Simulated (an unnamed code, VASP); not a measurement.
# Cross-check of Mg3Sb2 between VASP and the unnamed code

Aim: how closely do two programs agree when they are given the same cell, functional and k mesh? The cell is taken from a series of runs on this material, whose earlier steps may have relaxed, scaled, displaced or heated it; both programs get it as it stands.

Program: the unnamed code. Level of theory: plane waves, with VASP 6.6.1 beside it; single point at PBEsol. Results are calculated unless marked as measured.

## (1) Starting point

Symmetry: P-3m1, No. 164, trigonal system. The conventional cell has a = 4.573 Å, b = 4.573 Å, c = 7.245 Å, α = 90.00°, β = 90.00°, γ = 120.00°. Mg has 6 Sb at 3.11 Å nearest. Nearest to Mg lie 4 Sb at 2.82 to 2.94 Å. Nearest to Sb lie 7 Mg at 2.82 to 3.11 Å. Farther neighbours are not listed.

Coordinates:

```
Mg Sb
1.0
     4.57252    0.00000    0.00000
    -2.28626    3.95992    0.00000
     0.00000    0.00000    7.24475
Mg Sb
3 2
Direct
  0.00000 0.00000 0.00000
  0.33333 0.66667 0.36662
  0.66667 0.33333 0.63338
  0.33333 0.66667 0.77187
  0.66667 0.33333 0.22813
```

## (2) VASP: single point, PBEsol

With cell and atoms fixed, the geometry can't cause a difference; cores, projectors, grids and the points listed under the comparison can.

Lines of VASP's logs that name or quote its potential files are left out.

Contents of INCAR:

```
SYSTEM = Mg3Sb2
PREC = Accurate
ENCUT = 400
EDIFF = 1E-06
NELM = 100
ISMEAR = 0
SIGMA = 0.1
LREAL = .FALSE.
ALGO = Normal
GGA = PS
NBANDS = 14
LORBIT = 11
LWAVE = .FALSE.
LCHARG = .FALSE.
KPAR = 2
ISIF = 2
```

Contents of POSCAR:

```
Mg3Sb2
1.0
    4.5725169298      0.0000000000      0.0000000000
   -2.2862584649      3.9599158204      0.0000000000
    0.0000000000      0.0000000000      7.2447527400
Mg Sb
3 2
Direct
    0.0000000000      0.0000000000      0.0000000000
    0.3333333300      0.6666666700      0.3666155200
    0.6666666700      0.3333333300      0.6333844800
    0.3333333300      0.6666666700      0.7718739700
    0.6666666700      0.3333333300      0.2281260300
```

Contents of KPOINTS:

```
Automatic mesh
0
Gamma
6 6 4
0 0 0
```

The projector-augmented-wave data sets are Mg and Sb (PBE family, release 64).

Launch:

```bash
mpirun -np 2 vasp_std
```

Numbers of over 12 decimals in the logs are rounded to 6 here.

The log of the run:

```text
[banner, memory and clock lines left out]
running    2 mpi-ranks, on    1 nodes
 distrk:  each k-point on    1 cores,    2 groups
 distr:  one band on    1 cores,    1 groups

 POSCAR found type information on POSCAR MgSb
 POSCAR found :  2 types and       5 ions
|                                                                             |
|               ----> ADVICE to this user running VASP <----                  |
|                                                                             |
|     You enforced a specific xc type in the INCAR file but a different       |
|     [... a line on the potential file left out ...]
|     I HOPE YOU KNOW WHAT YOU ARE DOING!                                     |
|                                                                             |

 LDA part: xc-table for (Slater+PW92), standard interpolation
 POSCAR, INCAR and KPOINTS ok, starting setup
 FFT: planning ... GRIDC
 FFT: planning ... GRID_SOFT
 FFT: planning ... GRID
 WAVECAR not read
 entering main loop
       N       E                     dE             d eps       ncg     rms          rms(c)
DAV:   1     0.362744437609E+02    0.36274E+02   -0.45253E+03   672   0.702E+02
DAV:   2    -0.136995710601E+02   -0.49974E+02   -0.45450E+02   860   0.112E+02
DAV:   3    -0.167492656038E+02   -0.30497E+01   -0.30144E+01   900   0.291E+01
DAV:   4    -0.167896011033E+02   -0.40335E-01   -0.40327E-01   804   0.396E+00
DAV:   5    -0.167902933417E+02   -0.69224E-03   -0.69222E-03   900   0.595E-01    0.430E+00
DAV:   6    -0.162620114479E+02    0.52828E+00   -0.61126E-01   798   0.327E+00    0.258E+00
DAV:   7    -0.161427473062E+02    0.11926E+00   -0.41851E-01   882   0.277E+00    0.102E+00
DAV:   8    -0.161388047794E+02    0.39425E-02   -0.22977E-02   732   0.829E-01    0.781E-02
DAV:   9    -0.161386733117E+02    0.13147E-03   -0.72415E-04   798   0.170E-01    0.453E-02
DAV:  10    -0.161386878090E+02   -0.14497E-04   -0.48228E-05   856   0.412E-02    0.209E-02
DAV:  11    -0.161386935331E+02   -0.57241E-05   -0.18048E-05   732   0.205E-02    0.654E-03
DAV:  12    -0.161386927522E+02    0.78090E-06   -0.45306E-06   786   0.993E-03
   1 F= -.16138693E+02 E0= -.16138513E+02  d E =-.360214E-03
```

From OUTCAR (step 2):

```text
ion  position               nearest neighbor table
   1  0.000  0.000  0.000-   4 3.11   5 3.11   4 3.11   5 3.11   5 3.11   4 3.11
   2  0.333  0.667  0.367-   5 2.82   5 2.82   5 2.82   4 2.94   3 3.27   3 3.27   3 3.27
   3  0.667  0.333  0.633-   4 2.82   4 2.82   4 2.82   5 2.94   2 3.27   2 3.27   2 3.27
   4  0.333  0.667  0.772-   3 2.82   3 2.82   3 2.82   2 2.94   1 3.11   1 3.11   1 3.11
   5  0.667  0.333  0.228-   2 2.82   2 2.82   2 2.82   3 2.94   1 3.11   1 3.11   1 3.11

  LATTYP: Found a hexagonal cell.
 ALAT       =     4.5725169298
 C/A-ratio  =     1.5844124475

 Subroutine GETGRP returns: Found 12 space group operations
 (whereof 12 operations were pure point group operations)

The static configuration has the point symmetry D_3d.

 Found     24 irreducible k-points:

   k-points           NKPTS =     24   k-points in BZ     NKDIM =     24   number of bands    NBANDS=     14

   dimension x,y,z NGX =    30 NGY =   30 NGZ =   48
   dimension x,y,z NGXF=    60 NGYF=   60 NGZF=   96

   ENCUT  =  400.0 eV  29.40 Ry    5.42 a.u.   7.46  7.46 11.81*2*pi/ulx,y,z

   NELECT =      16.0000    total number of electrons

 k-points in reciprocal lattice and weights: Automatic mesh
   0.00000000  0.00000000  0.00000000       0.007
   0.16666667  0.00000000  0.00000000       0.042
   0.33333333 -0.00000000  0.00000000       0.042
   0.50000000 -0.00000000  0.00000000       0.021
   0.16666667  0.16666667  0.00000000       0.042
   0.33333333  0.16666667  0.00000000       0.083
   0.33333333  0.33333333  0.00000000       0.014
   0.00000000  0.00000000  0.25000000       0.014
   0.16666667  0.00000000  0.25000000       0.042
[...]
0.33333333  0.16666667  0.50000000       0.083
   0.33333333  0.33333333  0.50000000       0.014

 average (electrostatic) potential at core
       1 -38.1496       2 -37.4305       3 -37.4305       4 -87.2696       5 -87.2696

 E-fermi :   4.4608

 k-point     1 :       0.0000    0.0000    0.0000
  band No.  band energies     occupation
    ...
      4       3.2708      2.00000
      5       3.2708      2.00000
      6       3.9730      2.00000
      7       3.9730      2.00000
      8       4.3655      1.82235
      9       5.4171      0.00000
     10       5.5615      0.00000
     11       7.3988      0.00000
     12       7.3988      0.00000
     13       8.2166      0.00000
    ...

 k-point     2 :       0.1667    0.0000    0.0000
  band No.  band energies     occupation
    ...
      4       1.8715      2.00000
      5       2.6632      2.00000
      6       2.8228      2.00000
      7       3.9188      2.00000
      8       4.0898      2.00000
      9       6.0023      0.00000
     10       6.5273      0.00000
     11       7.2626      0.00000
     12       7.7258      0.00000
     13       7.7488      0.00000
    ...

 k-point     3 :       0.3333   -0.0000    0.0000
  band No.  band energies     occupation
    ...
      4       0.4596      2.00000
      5       1.2114      2.00000
      6       2.2734      2.00000
      7       3.1069      2.00000
      8       3.6168      2.00000
      9       5.0698      0.00000
     10       6.4548      0.00000
     11       6.7525      0.00000
     12       7.3769      0.00000
     13       8.5451      0.00000
    ...

  Total       -0.3835211     -0.3835211     -0.5850166      0.0000000      0.0000000      0.0000000
  in kB       -4.6841949     -4.6841949     -7.1451924      0.0000000      0.0000000      0.0000000
  external PRESSURE =      -5.5045274 kB  Pullay stress =       0.0000000 kB

  energy-cutoff  :      400.00
  volume of cell :      131.18
      direct lattice vectors                 reciprocal lattice vectors
     4.572516930  0.000000000  0.000000000     0.218697933  0.126265310  0.000000000
    -2.286258465  3.959915820  0.000000000     0.000000000  0.252530621  0.000000000
     0.000000000  0.000000000  7.244752740     0.000000000  0.000000000  0.138030936

 POSITION                                       TOTAL-FORCE (eV/Angst)
 -----------------------------------------------------------------------------------
      0.00000      0.00000      0.00000        -0.000000      0.000000     -0.000000
     -0.00000      2.63994      2.65604        -0.000000      0.000000      0.009178
      2.28626      1.31997      4.58871        -0.000000     -0.000000     -0.009178
     -0.00000      2.63994      5.59204         0.000000     -0.000000      0.139874
      2.28626      1.31997      1.65272         0.000000      0.000000     -0.139874
 -----------------------------------------------------------------------------------
    total drift:                               -0.000000     -0.000000      0.000000

  FREE ENERGIE OF THE ION-ELECTRON SYSTEM (eV)
  ---------------------------------------------------
  free  energy   TOTEN  =       -16.1386927522 eV

  energy  without entropy=      -16.1383325380  energy(sigma->0) =      -16.13851265

 total charge
# of ion       s       p       d       tot
------------------------------------------
    1        0.149   0.097   0.018   0.264
    2        0.182   0.134   0.023   0.339
    3        0.182   0.134   0.023   0.339
    4        1.122   1.417   0.012   2.551
    5        1.122   1.417   0.012   2.551
--------------------------------------------------
tot          2.758   3.198   0.088   6.045

[... 3 further parts left out ...]
```

The run ends at a pressure of -0.55 GPa, with forces up to 0.14 eV/Å.

## (3) the unnamed code: single point, PBEsol

The unnamed code runs on its default PAW (the set named soft_2) files.

The same cell, functional, mesh and smearing now go to the unnamed code, which takes its cutoff from its data sets.

Contents of input.yaml:

```yaml
crystal:
  lattice:
    - [4.5725169298, 0.0, 0.0]
    - [-2.2862584649, 3.9599158204, 0.0]
    - [0.0, 0.0, 7.24475274]
  atoms:
    - { symbol: Mg, position: [0.0, 0.0, 0.0] }
    - { symbol: Mg, position: [0.33333333, 0.66666667, 0.36661552] }
    - { symbol: Mg, position: [0.66666667, 0.33333333, 0.63338448] }
    - { symbol: Sb, position: [0.33333333, 0.66666667, 0.77187397] }
    - { symbol: Sb, position: [0.66666667, 0.33333333, 0.22812603] }
kpoints:
  mp_grid: { grid: [6, 6, 4] }
hamiltonian:
  xc: pbesol
scf:
  occupations: { method: gaussian, width: 0.1 }
output:
  forces: true
  stress: true
  eigenvalues: true
```

Launch:

```bash
dft run input.yaml --threads 4 --pin off --max-ram 16384MiB --backend cpu --events-out ev --progress --plain --runs-dir out
```

The log of the run:

```text
Engine: dft, x86_64-unknown-linux-gnu
Pseudopotentials: kind: paw
Pseudopotential: Mg, paw, valence charge 10, recommended cutoff 420 eV (normal), Mg.paw
Pseudopotential: Sb, paw, valence charge 15, recommended cutoff 420 eV (normal), Sb.paw
Functional definition: PBEsol
  exchange = pbesol_x
  correlation = pbesol_c
Crystal: 5 atoms, lattice volume = 131.179 Å³
Basis set: ecut = 420 eV, 2599 PW (Γ), exchange–correlation on 64×64×100 points (8 copies of the dense FFT grid, shifted against one another)
Bands: 36, of which v1, the nominal top of the filled ones, is band 30 counted from 1 (29 counted from 0)
Symmetry: 12 space group operations
Space group: P-3m1 (ITA 164), of the structure as read, at distance tolerance 5.1e-5 Å
k-points: 24 of 144
Non-local potential: Mg, projectors of the file, l = 0: 3, l = 1: 2, l = 2: 1
Non-local potential: Sb, projectors of the file, l = 0: 2, l = 1: 2, l = 2: 2, l = 3: 2
PAW form: soft (Blöchl's): semilocal exchange-correlation on the pseudo side does not see the compensation charge
PAW frozen core: Mg, regenerated for the run's functional, and the local potential with it (the file was generated under x = pbe(κ = 0.804, μ = 0.219515), c = pbe(β = 0.066725))
PAW frozen core: Sb, regenerated for the run's functional, and the local potential with it (the file was generated under x = pbe(κ = 0.804, μ = 0.219515), c = pbe(β = 0.066725))
PAW one-centre angular grid: Mg, 110 points (default); XC on 64 Gauss nodes
PAW one-centre angular grid: Sb, 590 points (default); XC on 64 Gauss nodes
Initial density: superposition of atomic densities (neutral atoms: chi_scale 0, normalization atom), corrected by the library's trained network
Initial wavefunctions: pseudopotential atomic-orbital guess
Functional: x = pbesol(κ = 0.804, μ = 0.123457), c = pbesol(β = 0.046)
SCF iter   1: F=—  HF=-18554.218051 eV  |F-HF|=—  |Δ(HF+E_count)|=         —  Δρ=3.16e-3  dr2=1.35e-2  ethr=1.77e-3  ⟨swp⟩=7.9  Hψ=3896  notcnv=0
preconditioner: auto → Resta (q_TF=auto, 2.395 Å⁻¹)  ε∞=4.3  [insulator: Δε(μ)=0.221 eV  Ē_g=7.148 eV  σ=0.100 eV  W_gap=0.87  n_scr=34 (ndim 8)  ℏωp=13.0 eV  f_vac=0.025  D(μ)=0.08/eV (n_scr^D=0)  ε∞_Penn≈4.3]
SCF iter   2: F=—  HF=-18554.213689 eV  |F-HF|=—  |Δ(HF+E_count)|=   4.36e-3  Δρ=1.71e-3  dr2=4.80e-3  ethr=2.25e-5  ⟨swp⟩=2.2  Hψ=1512  notcnv=0
SCF iter   3: F=—  HF=-18554.213107 eV  |F-HF|=—  |Δ(HF+E_count)|=   5.82e-4  Δρ=3.59e-4  dr2=2.93e-4  ethr=7.99e-6  ⟨swp⟩=2.9  Hψ=1505  notcnv=0
automatic band count: iteration 3 solves 35 bands in place of 36: the levels show a gap, and the empty bands left out lie too high to hold charge; the band table lists the bands solved (type scf.n_extra_bands for more)
SCF iter   4: F=—  HF=-18554.213109 eV  |F-HF|=—  |Δ(HF+E_count)|=   2.20e-6  Δρ=1.45e-4  dr2=5.21e-5  ethr=4.88e-7  ⟨swp⟩=2.0  Hψ=1262  notcnv=0
SCF iter   5: F=—  HF=-18554.213107 eV  |F-HF|=—  |Δ(HF+E_count)|=   2.17e-6  Δρ=3.92e-5  dr2=4.01e-6  ethr=8.69e-8  ⟨swp⟩=2.0  Hψ=1179  notcnv=0
SCF iter   6: F=—  HF=-18554.213109 eV  |F-HF|=—  |Δ(HF+E_count)|=   1.77e-6  Δρ=1.27e-5  dr2=2.89e-7  ethr=6.69e-9  ⟨swp⟩=2.4  Hψ=1303  notcnv=0
SCF iter   7: F=-18554.213109 eV  HF=-18554.213109 eV  |F-HF|=1.15e-9  |Δ(HF+E_count)|=   1.18e-7  Δρ=4.02e-6  dr2=3.13e-8  ethr=1.67e-10  ⟨swp⟩=7.8  Hψ=3635  notcnv=0
SCF 1 converged in 7 iterations: F = -18554.213109 eV  dr2 = 3.13e-8
  greatest PAW one-centre occupation: 1.000 electrons in one spin orbital (limit 2), on the Mg atom at site 2 (counted from 0), in its partial waves of l = 0
SCF converged after 7 iterations
Free energy (F): -18554.213109 eV
Harris-Foulkes:  -18554.213109 eV  (|F-HF|=1.15e-9)
Internal energy: -18554.212835 eV  (E = F + TS)
E sigma→0 (E₀):  -18554.212972 eV
Entropy (-TS):   -0.000274 eV (-0.055 meV/atom)
Fermi energy:    7.324777 eV
--- Per-component energies (eV) ---
  E_band       = -1429.997947
  E_kinetic    = 643.848046
  E_local      = -8315.140537  (includes V_loc(G=0)·N_el)
  E_nonlocal   = 1018.780503
  E_hartree    = 3302.034603
  E_xc         = -361.002592
  E_vxc        = -305.020353  (∫ρ·V_xc dr)
  E_paw        = -9847.138326  (= ΣΔE_a)
  E_vpaw       = -1076.542919  (= ΣTr[D̂ρ^β])
  E_aug_tail   = -0.000009  (compensation charges beyond the density's cutoff)
  E_ewald      = -4996.434823
  E_core_change = 0.840301  (= ΣΔE_core)
  E_smearing   = -0.000274  (= −TS)
  E_closure    = 0.000000  (closes the sum)
  Σ components = -18554.213109   (vs F -18554.213109, Δ=0.00e0)
--- Forces (eV/Å), atoms counted from 1 ---
  atom   1  Mg     0.00000000     0.00000000     0.00000000
  atom   2  Mg     0.00000000     0.00000000     0.00618710
  atom   3  Mg     0.00000000    -0.00000000    -0.00618710
  atom   4  Sb     0.00000000    -0.00000000     0.11798762
  atom   5  Sb    -0.00000000     0.00000000    -0.11798762
  max |Σ_I F_I| component: 1.85e-17 eV/Å
--- Stress (GPa, compression-positive) ---
       -0.589855       0.000000       0.000000
        0.000000      -0.589855       0.000000
       -0.000000       0.000000      -0.830547
  P = ⅓ Tr σ = -0.6701 GPa (-6.701 kbar)
--- Band table (eV; the first three rows and the last of 24) ---
  k-point 0: bands = [... 26 lower, 6.1296, 6.8274, 6.8274, 7.2163, 8.2594, 8.4186, 10.2720, 10.2720, ... 1 higher]
  k-point 1: bands = [... 26 lower, 6.2242, 6.2242, 6.7229, 6.7229, 8.5836, 9.0845, 10.0587, 10.0587, ... 1 higher]
  k-point 2: bands = [... 26 lower, 6.4354, 6.4354, 6.4997, 6.4997, 8.9507, 9.0603, 9.9493, 9.9493, ... 1 higher]
  k-point 23: bands = [... 26 lower, 3.2460, 3.8734, 6.2300, 6.2300, 8.9956, 8.9956, 9.7387, 9.7423, ... 1 higher]
```

It took 2.4 s on 4 threads of Intel Xeon Platinum 8488C (Sapphire Rapids), shared host; peak memory 0.52 GiB.

The run ends at a pressure of -0.67 GPa, with forces up to 0.12 eV/Å.

## (4) Side by side

Known differences besides the potentials themselves: the data sets hold 60 valence electrons in the unnamed code (default PAW (the set named soft_2) files) and 16 in VASP; the cutoff is 420 eV in the unnamed code and 400 eV in VASP; the unnamed code makes its cores anew for this functional, VASP keeps those of its PBE data sets; VASP leaves aspherical gradient terms in its spheres out (LASPH is not set), the unnamed code keeps them. Total energies have different zeros and are not compared.

Compared:

| quantity | unnamed code | VASP | difference |
| --- | --- | --- | --- |
| pressure (GPa) | -0.67 | -0.55 | -0.12 |
| gap on the k mesh (eV) | 0.246 | 0.220 | +0.026 |

Forces (eV/Å; atoms numbered as in POSCAR):

| atom | unnamed code x, y, z | VASP x, y, z |
| --- | --- | --- |
| Mg1 | 0.000, 0.000, 0.000 | 0.000, 0.000, 0.000 |
| Mg2 | 0.000, 0.000, 0.006 | 0.000, 0.000, 0.009 |
| Mg3 | 0.000, 0.000, -0.006 | 0.000, 0.000, -0.009 |
| Sb4 | 0.000, 0.000, 0.118 | 0.000, 0.000, 0.140 |
| Sb5 | 0.000, 0.000, -0.118 | 0.000, 0.000, -0.140 |

The forces differ by 8.1 meV/Å r.m.s., which is 15.8 % of the r.m.s. force of 0.05 eV/Å (both taken over all components). A gap on the mesh is an upper bound, since the band edges may lie between its points.

## (5) What came out

| Item | Value |
| --- | --- |
| r.m.s. force difference (single point, PBEsol) | 8.1 meV/Å |

What this shows: The r.m.s. force difference is 8.1 meV/Å (single point, PBEsol), within the 12 meV/Å picked in this series as the mark of a large difference. Such differences can come from data sets, numerical settings and the points named under the comparisons, not from the functional's error against experiment.

[Lines on the potential files, build, host, timing and source positions are cut from VASP's logs without a mark.]

[Logs are printed without paths, hosts, clocks, repeated set-up lines and the standing remarks that a program may print on its own settings, such as how far it seeks lower states.]

[Hosts, paths, dates, database ids (printed as entryN), source tags and the programs' standing remarks are cut or masked in the printed files.]
